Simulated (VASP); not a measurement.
The system is HfTeSe.

```
Hf Te Se
1.0
     3.88401    0.00000    0.00000
    -1.94201    3.36365    0.00000
     0.00000    0.00000    6.76958
Hf Te Se
1 1 1
Cartesian
  0.0000 0.0000 6.6461
  1.9420 1.1212 1.6972
  0.0000 2.2424 5.1958
```

The cell comes from a database or a generator and needn't be the stable form of this composition.

```yaml
Program: VASP 6.6.1
Task: relaxation of cell and atoms
Functional: PBEsol
Potentials_or_basis: VASP PAW PBE potentials, release 64 (Hf_pv, Te, Se)
Cutoff: 600 eV
k_mesh: 6 × 6 × 3
Occupations: fermi-dirac, width 0.05 eV
Spin: spin-orbit coupling, no magnetisation
```

At the start: pressure -1.9 GPa; volume 29.48 Å³/atom.

Task: How do energy, volume and symmetry change on relaxing?

Result: Over 18 steps the energy falls by 17.3 meV/atom and the volume is 26.78 Å³/atom (-9.2 %); space group P3m1 (No. 156, to 0.05 Å).

The path:
```tsv
step	energy change (eV)	largest force (eV/Å)	pressure (GPa)	volume (Å³)
1	0.0000	0.1358	-1.93	88.44
2	-0.0159	0.5214	1.69	83.96
3	-0.0227	0.3570	0.35	85.51
4	-0.0342	0.2085	0.00	85.11
5	-0.0360	0.1647	-0.22	84.85
6	-0.0383	0.0778	-0.01	84.24
7	-0.0385	0.0988	0.08	83.98
8	-0.0404	0.0802	-0.14	83.86
9	-0.0430	0.1594	-0.78	83.49
10	-0.0436	0.1589	-0.76	83.37
11	-0.0452	0.1571	-0.67	83.02
12	-0.0479	0.1528	-0.50	82.30
13	-0.0505	0.1411	-0.09	80.86
14	-0.0505	0.1398	-0.07	80.75
15	-0.0510	0.0965	-0.06	80.68
16	-0.0517	0.0356	-0.02	80.46
17	-0.0518	0.0271	-0.03	80.42
18	-0.0520	0.0042	-0.02	80.33
```

Final structure:
```
Hf Te Se
1.0
     3.77930    0.00000    0.00000
    -1.88965    3.27297    0.00000
     0.00000    0.00000    6.49386
Hf Te Se
1 1 1
Direct
  0.00000 0.00000 0.98072
  0.66667 0.33333 0.26875
  0.33333 0.66667 0.75053
```

Caveat: the PAW data sets were made with another functional, which shifts forces and pressure a little; this functional lacks dispersion, which binds the layers, so the pressure and a relaxed spacing across them are unreliable.

The PBEsol cell relaxation with spin-orbit coupling behind this (3 atoms in its input) needed 30 min on one MPI rank of Intel Xeon Platinum 8375C (Ice Lake). Launch command: `mpirun -np 1 vasp_ncl > vasp.out`. The host was shared, so the time is rough.
